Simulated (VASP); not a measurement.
# LaMg2: the relaxed cell at several levels, part 2 of 3

Aim: relax LaMg2 at several levels and hold each cell against experiment. The start is a cell from a database of measured crystal structures.

VASP 6.6.1, plane waves and PAW; the level of theory is named at each step.

Still holding for the runs below: The k-mesh is coarse for a metal.

So far. Step 2 (Relaxation with PBEsol): It ends with forces that vanish by symmetry and a pressure of -0.04 GPa. The volume lies -4.4 % from that of the database's start, which holds the thermal and zero-point expansion of its experiment. The conventional cell has a = 8.679 Å.

## Step 3: Relaxation with LDA

This step: LDA; plane waves and PAW (La, Mg) (VASP 6.6.1).

LDA, the lowest rung, knows the local density alone.

Contents of INCAR:

```
SYSTEM = LaMg2
PREC = Accurate
ENCUT = 520
EDIFF = 1E-06
NELM = 100
ISMEAR = -1
SIGMA = 0.05
LREAL = .FALSE.
ALGO = Normal
GGA = CA
NBANDS = 21
LASPH = .TRUE.
LORBIT = 11
LWAVE = .FALSE.
LCHARG = .FALSE.
KPAR = 2
IBRION = 2
NSW = 60
ISIF = 3
EDIFFG = -0.01
```

Contents of POSCAR:

```
LaMg2
1.0
    0.0000000000      4.4050000000      4.4050000000
    4.4050000000      0.0000000000      4.4050000000
    4.4050000000      4.4050000000      0.0000000000
La Mg
2 4
Direct
    0.7500000000      0.7500000000      0.7500000000
    0.5000000000      0.5000000000      0.5000000000
    0.1250000000      0.1250000000      0.1250000000
    0.6250000000      0.1250000000      0.1250000000
    0.1250000000      0.1250000000      0.6250000000
    0.1250000000      0.6250000000      0.1250000000
```

Contents of KPOINTS:

```
Automatic mesh
0
Gamma
5 5 5
0 0 0
```

The projector-augmented-wave data sets are La and Mg (PBE family, release 64).

Run with:

```bash
mpirun -np 2 vasp_std
```

Log:

```text
[banner, memory and clock lines left out]
running    2 mpi-ranks, on    1 nodes
 distrk:  each k-point on    1 cores,    2 groups
 distr:  one band on    1 cores,    1 groups

 POSCAR found type information on POSCAR LaMg
 POSCAR found :  2 types and       6 ions
 [... a notice as in an earlier step ...]

 LDA part: xc-table for (Slater(with rela. corr.)+CA(PZ))
 , standard interpolation
 POSCAR, INCAR and KPOINTS ok, starting setup
 FFT: planning ... GRIDC
 FFT: planning ... GRID_SOFT
 FFT: planning ... GRID
 WAVECAR not read
 entering main loop
       N       E                     dE             d eps       ncg     rms          rms(c)
DAV:   1     0.300391735305E+03    0.30039E+03   -0.10208E+04   420   0.155E+03
DAV:   2     0.467877322850E+02   -0.25360E+03   -0.24819E+03   644   0.296E+02
DAV:   3    -0.141079924337E+02   -0.60896E+02   -0.59613E+02   675   0.164E+02
DAV:   4    -0.186720860768E+02   -0.45641E+01   -0.44124E+01   840   0.434E+01
DAV:   5    -0.191493356847E+02   -0.47725E+00   -0.45822E+00   696   0.134E+01    0.332E+00
DAV:   6    -0.188872984846E+02    0.26204E+00   -0.24167E+00   840   0.902E+00    0.165E+00
DAV:   7    -0.188687987050E+02    0.18500E-01   -0.11462E-01   784   0.261E+00    0.940E-01
DAV:   8    -0.188552810432E+02    0.13518E-01   -0.25804E-02   832   0.111E+00    0.112E-01
DAV:   9    -0.188550344514E+02    0.24659E-03   -0.37476E-03   760   0.526E-01    0.519E-02
DAV:  10    -0.188549659687E+02    0.68483E-04   -0.25726E-04   816   0.142E-01    0.189E-02
DAV:  11    -0.188549702546E+02   -0.42860E-05   -0.50124E-05   824   0.470E-02    0.548E-03
DAV:  12    -0.188549679018E+02    0.23528E-05   -0.18100E-05   728   0.286E-02    0.294E-03
DAV:  13    -0.188549680416E+02   -0.13980E-06   -0.43870E-07   384   0.670E-03
   1 F= -.18854968E+02 E0= -.18839533E+02  d E =-.188550E+02
 curvature:   0.00 expect dE= 0.000E+00 dE for cont linesearch  0.000E+00
 trial: gam= 0.00000 g(F)=  0.131E-51 g(S)=  0.236E+00 ort = 0.000E+00 (trialstep = 0.100E+01)
 search vector abs. value=  0.236E+00
 bond charge predicted
       N       E                     dE             d eps       ncg     rms          rms(c)
DAV:   1    -0.197997633975E+02   -0.94480E+00   -0.25044E+01   616   0.432E+01    0.404E+00
DAV:   2    -0.191792311438E+02    0.62053E+00   -0.24940E+00   806   0.178E+01    0.218E+00
DAV:   3    -0.190065221853E+02    0.17271E+00   -0.17549E+00   624   0.990E+00    0.721E-01
DAV:   4    -0.189846862154E+02    0.21836E-01   -0.54639E-01   787   0.615E+00    0.320E-01
DAV:   5    -0.189849177389E+02   -0.23152E-03   -0.58133E-02   760   0.201E+00    0.254E-01
DAV:   6    -0.189888068849E+02   -0.38891E-02   -0.18055E-02   840   0.653E-01    0.273E-01
DAV:   7    -0.189881572690E+02    0.64962E-03   -0.18225E-03   784   0.338E-01    0.189E-01
DAV:   8    -0.189866975579E+02    0.14597E-02   -0.98324E-03   624   0.694E-01    0.332E-02
DAV:   9    -0.189867635333E+02   -0.65975E-04   -0.49844E-04   744   0.168E-01    0.195E-02
DAV:  10    -0.189867664637E+02   -0.29304E-05   -0.33519E-05   728   0.442E-02    0.728E-03
DAV:  11    -0.189867660486E+02    0.41513E-06   -0.58532E-06   552   0.153E-02
   2 F= -.18986766E+02 E0= -.18973248E+02  d E =-.131798E+00
 trial-energy change:   -0.131798  1 .order   -0.127946   -0.236221   -0.019672
 step:   1.0814(harm=  1.0908)  dis= 0.00000  next Energy=   -18.987569 (dE=-0.133E+00)
 bond charge predicted
       N       E                     dE             d eps       ncg     rms          rms(c)
DAV:   1    -0.189935066337E+02   -0.67402E-02   -0.17021E-01   611   0.342E+00    0.357E-01
DAV:   2    -0.189885333165E+02    0.49733E-02   -0.23519E-02   766   0.181E+00    0.159E-01
DAV:   3    -0.189876181444E+02    0.91517E-03   -0.66949E-03   664   0.654E-01    0.331E-02
DAV:   4    -0.189876035450E+02    0.14599E-04   -0.19249E-03   792   0.311E-01    0.272E-02
DAV:   5    -0.189875754695E+02    0.28076E-04   -0.43653E-04   744   0.161E-01    0.182E-02
DAV:   6    -0.189876027119E+02   -0.27242E-04   -0.13341E-04   824   0.582E-02    0.213E-02
DAV:   7    -0.189875903638E+02    0.12348E-04   -0.36702E-05   672   0.437E-02    0.864E-03
DAV:   8    -0.189875854007E+02    0.49631E-05   -0.34835E-05   712   0.367E-02    0.154E-03
DAV:   9    -0.189875854954E+02   -0.94715E-07   -0.10753E-06   416   0.807E-03
   3 F= -.18987585E+02 E0= -.18974191E+02  d E =-.132617E+00
 curvature:  -0.54 expect dE=-0.161E-06 dE for cont linesearch -0.161E-06
 trial: gam=-0.00112 g(F)=  0.103E-51 g(S)=  0.297E-06 ort = 0.265E-03 (trialstep = 0.102E+01)
 search vector abs. value=  0.100E-09
 reached required accuracy - stopping structural energy minimisation
```

Run time: 84 s. Hardware: 2 MPI ranks of Intel Xeon Platinum 8259CL at 2.50GHz (Skylake/Cascade Lake), shared host; peak memory 0.54 GiB.

From OUTCAR (step 3):

```text
 Found     10 irreducible k-points:

   NELECT =      30.0000    total number of electrons

 E-fermi :   4.9596

 k-point     1 :       0.0000    0.0000    0.0000
  band No.  band energies     occupation
    ...
     14       4.0955      2.00000
     15       4.0955      2.00000
     16       4.4658      1.99990
     17       4.4658      1.99990
     18       4.4658      1.99990
     19       6.2791      0.00000
     20       6.6570      0.00000
     21       6.6592      0.00000

 k-point     2 :       0.2000    0.0000    0.0000
  band No.  band energies     occupation
    ...
     13       3.9516      2.00000
     14       4.4987      1.99980
     15       4.4987      1.99980
     16       4.8502      1.79804
     17       4.8502      1.79804
     18       5.4014      0.00029
     19       6.4884      0.00000
     20       6.5379      0.00000
     21       6.5380      0.00000

  Total       -0.0035119     -0.0035119     -0.0035119     -0.0000000      0.0000000      0.0000000
  in kB       -0.0357540     -0.0357540     -0.0357540     -0.0000000      0.0000000      0.0000000
  external PRESSURE =      -0.0357540 kB  Pullay stress =       0.0000000 kB

  energy-cutoff  :      520.00
  volume of cell :      157.37
      direct lattice vectors                 reciprocal lattice vectors
    -0.000000000  4.285136172  4.285136172    -0.116682406  0.116682406  0.116682406
     4.285136172  0.000000000  4.285136172     0.116682406 -0.116682406  0.116682406
     4.285136172  4.285136172  0.000000000     0.116682406  0.116682406 -0.116682406

 POSITION                                       TOTAL-FORCE (eV/Angst)
 -----------------------------------------------------------------------------------
      6.42770      6.42770      6.42770        -0.000000     -0.000000      0.000000
      4.28514      4.28514      4.28514         0.000000      0.000000      0.000000
      1.07128      1.07128      1.07128         0.000000      0.000000     -0.000000
      1.07128      3.21385      3.21385         0.000000      0.000000     -0.000000
      3.21385      3.21385      1.07128         0.000000      0.000000     -0.000000
      3.21385      1.07128      3.21385         0.000000      0.000000     -0.000000
 -----------------------------------------------------------------------------------
    total drift:                               -0.000000     -0.000000     -0.000000

  FREE ENERGIE OF THE ION-ELECTRON SYSTEM (eV)
  ---------------------------------------------------
  free  energy   TOTEN  =       -18.9875854954 eV

  energy  without entropy=      -18.9607967207  energy(sigma->0) =      -18.97419111

 total charge
# of ion       s       p       d       f       tot
--------------------------------------------------
    1        2.076   5.556   0.835   0.089   8.555
    2        2.076   5.556   0.835   0.089   8.555
    3        0.233   0.148   0.011   0.000   0.392
    4        0.233   0.148   0.011   0.000   0.392
    5        0.233   0.148   0.011   0.000   0.392
    6        0.233   0.148   0.011   0.000   0.392
--------------------------------------------------
tot          5.084  11.705   1.713   0.177  18.679

[... 9 parts as in an earlier step ...]

[... 5 further parts left out ...]
```

CONTCAR:

```
LaMg2
   1.00000000000000
    -0.0000000000000000    4.2851361723294765    4.2851361723294765
     4.2851361723294765    0.0000000000000000    4.2851361723294765
     4.2851361723294765    4.2851361723294765    0.0000000000000000
  La              Mg
     2     4
Direct
     0.7500000000000000    0.7500000000000000    0.7500000000000000
     0.5000000000000000    0.5000000000000000    0.5000000000000000
     0.1250000000000000    0.1250000000000000    0.1250000000000000
     0.6250000000000000    0.1250000000000000    0.1250000000000000
     0.1250000000000000    0.1250000000000000    0.6250000000000000
     0.1250000000000000    0.6250000000000000    0.1250000000000000
```

The PAW data sets were made with PBE, though LDA sets exist; this is a small mismatch.

Step by step:

| step | energy less that of the first step (eV) | largest force (eV/Å) | pressure (GPa) | volume (Å³) |
| --- | --- | --- | --- | --- |
| 1 | 0.0000 | 0.0000 | -2.93 | 170.95 |
| 2 | -0.1318 | 0.0000 | -0.26 | 158.37 |
| 3 | -0.1326 | 0.0000 | 0.00 | 157.37 |

| conventional cell, symmetrised | before | after | change |
| --- | --- | --- | --- |
| a (Å) | 8.810 | 8.570 | -2.7 % |
| b (Å) | 8.810 | 8.570 | -2.7 % |
| c (Å) | 8.810 | 8.570 | -2.7 % |
| volume (Å³/atom) | 28.49 | 26.23 | -7.9 % |

The relaxed structure:

```xyz
6
Lattice="0.0000 4.2851 4.2851 4.2851 0.0000 4.2851 4.2851 4.2851 0.0000" Properties=species:S:1:pos:R:3 pbc="T T T"
La    6.4277    6.4277    6.4277
La    4.2851    4.2851    4.2851
Mg    1.0713    1.0713    1.0713
Mg    1.0713    3.2139    3.2139
Mg    3.2139    3.2139    1.0713
Mg    3.2139    1.0713    3.2139
```

This step gave:

```yaml
free_energy_toten: -18.99 eV
energy_at_zero_smearing: -18.97 eV
fermi_energy: 4.960 eV
pressure: -0.003575 GPa
scf_cycles_over_all_ionic_steps: 33
```

It ends at 26.23 Å³/atom, -7.9 % from the start, with 0.00 GPa left. The conventional cell has a = 8.570 Å.

## Step 4: Relaxation with PBE

This step: PBE; plane waves and PAW (La, Mg) (VASP 6.6.1).

PBE, the usual starting point, adds the gradient of the density.

Edit INCAR of step 3 so:

```diff
@@ -9,3 +9,3 @@
 ALGO = Normal
-GGA = CA
+GGA = PE
 NBANDS = 21
```

POSCAR is that of step 3.

KPOINTS is that of step 3.

Run with:

```bash
mpirun -np 2 vasp_std
```

Log:

```text
[banner, memory and clock lines left out]
running    2 mpi-ranks, on    1 nodes
[...]
LDA part: xc-table for (Slater+PW92), standard interpolation
 POSCAR, INCAR and KPOINTS ok, starting setup
[...]
entering main loop
       N       E                     dE             d eps       ncg     rms          rms(c)
DAV:   1     0.304850984113E+03    0.30485E+03   -0.10204E+04   420   0.155E+03
DAV:   2     0.495893659625E+02   -0.25526E+03   -0.24975E+03   644   0.297E+02
DAV:   3    -0.119180551252E+02   -0.61507E+02   -0.60234E+02   670   0.166E+02
DAV:   4    -0.163774122124E+02   -0.44594E+01   -0.43098E+01   840   0.437E+01
[...]
DAV:  11    -0.166124248239E+02    0.35390E-05   -0.63307E-05   784   0.687E-02    0.182E-02
DAV:  12    -0.166124240092E+02    0.81473E-06   -0.12207E-05   720   0.361E-02    0.246E-03
DAV:  13    -0.166124237565E+02    0.25262E-06   -0.10958E-06   432   0.134E-02
   1 F= -.16612424E+02 E0= -.16597541E+02  d E =-.166124E+02
[...]
N       E                     dE             d eps       ncg     rms          rms(c)
DAV:   1    -0.166312139409E+02   -0.18790E-01   -0.47818E-01   616   0.564E+00    0.587E-01
DAV:   2    -0.166174745297E+02    0.13739E-01   -0.62712E-02   787   0.290E+00    0.265E-01
DAV:   3    -0.166150654503E+02    0.24091E-02   -0.18862E-02   680   0.106E+00    0.547E-02
DAV:   4    -0.166150660743E+02   -0.62404E-06   -0.66648E-03   808   0.551E-01    0.571E-02
DAV:   5    -0.166148801505E+02    0.18592E-03   -0.17618E-03   688   0.305E-01    0.235E-02
DAV:   6    -0.166149512028E+02   -0.71052E-04   -0.38591E-04   784   0.107E-01    0.315E-02
DAV:   7    -0.166149311300E+02    0.20073E-04   -0.57903E-05   704   0.576E-02    0.178E-02
DAV:   8    -0.166149150519E+02    0.16078E-04   -0.13456E-04   712   0.710E-02    0.109E-03
DAV:   9    -0.166149155424E+02   -0.49057E-06   -0.56057E-06   552   0.170E-02
   2 F= -.16614916E+02 E0= -.16600335E+02  d E =-.249179E-02
 trial-energy change:   -0.002492  1 .order   -0.002487   -0.004602   -0.000371
 step:   1.0877(harm=  1.0877)  dis= 0.00000  next Energy=   -16.614927 (dE=-0.250E-02)
 reached required accuracy - stopping structural energy minimisation
```

Wall time 71 s (2 MPI ranks); peak memory 0.68 GiB; 2.2 min of CPU time.

Parts of OUTCAR (step 4):

```text
  Total       -0.0352319     -0.0352319     -0.0352319      0.0000000      0.0000000     -0.0000000
  in kB       -0.3337053     -0.3337053     -0.3337053      0.0000000      0.0000000     -0.0000000
  external PRESSURE =      -0.3337053 kB  Pullay stress =       0.0000000 kB

 POSITION                                       TOTAL-FORCE (eV/Angst)
 -----------------------------------------------------------------------------------
      6.58429      6.58429      6.58429        -0.000000     -0.000000     -0.000000
      4.38953      4.38953      4.38953         0.000000      0.000000      0.000000
      1.09738      1.09738      1.09738        -0.000000     -0.000000     -0.000000
      1.09738      3.29215      3.29215         0.000000     -0.000000     -0.000000
      3.29215      3.29215      1.09738         0.000000     -0.000000     -0.000000
      3.29215      1.09738      3.29215        -0.000000     -0.000000     -0.000000
 -----------------------------------------------------------------------------------
    total drift:                               -0.000000     -0.000000     -0.000000

  FREE ENERGIE OF THE ION-ELECTRON SYSTEM (eV)
  ---------------------------------------------------
  free  energy   TOTEN  =       -16.6149155424 eV

  energy  without entropy=      -16.5857540331  energy(sigma->0) =      -16.60033479

[... 2 parts as in an earlier step ...]

[... 2 further parts left out ...]
[key lines of the parts left out:]
E-fermi :   4.6887
```

Step by step:

| step | energy less that of the first step (eV) | largest force (eV/Å) | pressure (GPa) | volume (Å³) |
| --- | --- | --- | --- | --- |
| 1 | 0.0000 | 0.0000 | -0.41 | 170.95 |
| 2 | -0.0025 | 0.0000 | -0.03 | 169.15 |

| conventional cell, symmetrised | before | after | change |
| --- | --- | --- | --- |
| a (Å) | 8.810 | 8.779 | -0.4 % |
| b (Å) | 8.810 | 8.779 | -0.4 % |
| c (Å) | 8.810 | 8.779 | -0.4 % |
| volume (Å³/atom) | 28.49 | 28.19 | -1.0 % |

Final coordinates:

```
La Mg
1.0
     0.00000    4.38953    4.38953
     4.38953    0.00000    4.38953
     4.38953    4.38953    0.00000
La Mg
2 4
Direct
  0.75000 0.75000 0.75000
  0.50000 0.50000 0.50000
  0.12500 0.12500 0.12500
  0.62500 0.12500 0.12500
  0.12500 0.12500 0.62500
  0.12500 0.62500 0.12500
```

It ends at 28.19 Å³/atom, -1.0 % from the start, with -0.03 GPa left. The conventional cell has a = 8.779 Å. Against its usual tendency, PBE gives a cell smaller than the listed one.

## Step 5: Relaxation with r2SCAN

This step: r2SCAN; plane waves and PAW (La, Mg) (VASP 6.6.1).

r2SCAN adds the kinetic-energy density, costs more than a GGA and is run with LASPH.

Edit INCAR of step 4 so:

```diff
@@ -9,5 +9,5 @@
 ALGO = Normal
-GGA = PE
+METAGGA = R2SCAN
+LASPH = .TRUE.
 NBANDS = 21
-LASPH = .TRUE.
 LORBIT = 11
```

POSCAR is that of step 4.

KPOINTS is that of step 4.

Run with:

```bash
mpirun -np 2 vasp_std
```

Log:

```text
[banner, memory and clock lines left out]
running    2 mpi-ranks, on    1 nodes
[...]
[... a notice as in an earlier step ...]

 LDA part: xc-table for (None), standard interpolation
 POSCAR, INCAR and KPOINTS ok, starting setup
[...]
entering main loop
       N       E                     dE             d eps       ncg     rms          rms(c)
DAV:   1     0.250674875399E+03    0.25067E+03   -0.10592E+04   420   0.161E+03
DAV:   2    -0.139457094464E+02   -0.26462E+03   -0.25887E+03   644   0.313E+02
DAV:   3    -0.787293303274E+02   -0.64784E+02   -0.63346E+02   670   0.177E+02
DAV:   4    -0.837322686182E+02   -0.50029E+01   -0.48017E+01   840   0.479E+01
[...]
DAV:  13    -0.770414268227E+02   -0.13866E-05   -0.34949E-05   816   0.403E-02    0.117E-02
DAV:  14    -0.770414238713E+02    0.29514E-05   -0.20045E-05   792   0.286E-02    0.406E-03
DAV:  15    -0.770414234051E+02    0.46612E-06   -0.86053E-07   360   0.935E-03
   1 F= -.77041423E+02 E0= -.77028593E+02  d E =-.770414E+02
[...]
N       E                     dE             d eps       ncg     rms          rms(c)
DAV:   1    -0.770546018652E+02   -0.13178E-01   -0.44953E-01   608   0.547E+00    0.535E-01
DAV:   2    -0.770463301360E+02    0.82717E-02   -0.49847E-02   816   0.266E+00    0.271E-01
DAV:   3    -0.770442217079E+02    0.21084E-02   -0.25588E-02   632   0.114E+00    0.664E-02
DAV:   4    -0.770439417459E+02    0.27996E-03   -0.22447E-03   840   0.403E-01    0.452E-02
DAV:   5    -0.770438280869E+02    0.11366E-03   -0.11476E-03   776   0.172E-01    0.135E-02
DAV:   6    -0.770438553794E+02   -0.27293E-04   -0.87178E-05   824   0.628E-02    0.125E-02
DAV:   7    -0.770438695492E+02   -0.14170E-04   -0.22131E-05   840   0.214E-02    0.108E-02
DAV:   8    -0.770438711203E+02   -0.15711E-05   -0.52638E-05   800   0.466E-02    0.172E-03
DAV:   9    -0.770438705647E+02    0.55562E-06   -0.26179E-06   472   0.109E-02
   2 F= -.77043871E+02 E0= -.77031243E+02  d E =-.244716E-02
 trial-energy change:   -0.002447  1 .order   -0.002443   -0.004677   -0.000209
 step:   1.0467(harm=  1.0467)  dis= 0.00000  next Energy=   -77.043871 (dE=-0.245E-02)
 reached required accuracy - stopping structural energy minimisation
```

Run time: 3.8 min. Hardware: 2 MPI ranks; peak memory 0.76 GiB.

From OUTCAR (step 5):

```text
  Total       -0.0196400     -0.0196400     -0.0196400     -0.0000000     -0.0000000      0.0000000
  in kB       -0.1860396     -0.1860396     -0.1860396     -0.0000000     -0.0000000      0.0000000
  external PRESSURE =      -0.1860396 kB  Pullay stress =       0.0000000 kB

 POSITION                                       TOTAL-FORCE (eV/Angst)
 -----------------------------------------------------------------------------------
      6.58411      6.58411      6.58411         0.000000      0.000000      0.000000
      4.38940      4.38940      4.38940        -0.000000     -0.000000     -0.000000
      1.09735      1.09735      1.09735         0.000000      0.000000     -0.000000
      1.09735      3.29205      3.29205         0.000000      0.000000     -0.000000
      3.29205      3.29205      1.09735         0.000000      0.000000     -0.000000
      3.29205      1.09735      3.29205         0.000000      0.000000     -0.000000
 -----------------------------------------------------------------------------------
    total drift:                               -0.000000     -0.000000     -0.000000

  FREE ENERGIE OF THE ION-ELECTRON SYSTEM (eV)
  ---------------------------------------------------
  free  energy   TOTEN  =       -77.0438705647 eV

  energy  without entropy=      -77.0186156906  energy(sigma->0) =      -77.03124313

[... 2 parts as in an earlier step ...]

[... 2 further parts left out ...]
[key lines of the parts left out:]
E-fermi :   4.7464
```

Step by step:

| step | energy less that of the first step (eV) | largest force (eV/Å) | pressure (GPa) | volume (Å³) |
| --- | --- | --- | --- | --- |
| 1 | 0.0000 | 0.0000 | -0.41 | 170.95 |
| 2 | -0.0024 | 0.0000 | -0.02 | 169.14 |

| conventional cell, symmetrised | before | after | change |
| --- | --- | --- | --- |
| a (Å) | 8.810 | 8.779 | -0.4 % |
| b (Å) | 8.810 | 8.779 | -0.4 % |
| c (Å) | 8.810 | 8.779 | -0.4 % |
| volume (Å³/atom) | 28.49 | 28.19 | -1.1 % |

Final coordinates:

```xyz
6
Lattice="0.0000 4.3894 4.3894 4.3894 0.0000 4.3894 4.3894 4.3894 0.0000" Properties=species:S:1:pos:R:3 pbc="T T T"
La    6.5841    6.5841    6.5841
La    4.3894    4.3894    4.3894
Mg    1.0974    1.0974    1.0974
Mg    1.0974    3.2921    3.2921
Mg    3.2921    3.2921    1.0974
Mg    3.2921    1.0974    3.2921
```

It ends at 28.19 Å³/atom, -1.1 % from the start, with -0.02 GPa left. The conventional cell has a = 8.779 Å.

(Part 2 of 3 ends here.)

[Lines on the potential files, build, host, timing and source positions are cut from VASP's logs without a mark.]

[Logs are printed without paths, hosts, clocks, repeated set-up lines and the standing remarks that a program may print on its own settings, such as how far it seeks lower states.]

[Hosts, paths, dates, database ids (printed as entryN), source tags and the programs' standing remarks are cut or masked in the printed files.]

[A measured line is paired with the nearest computed mode of its activity, which favours agreement.]

[In band tables of VASP the shares of atoms and orbitals are scaled to a sum of 1 inside the atoms' spheres.]
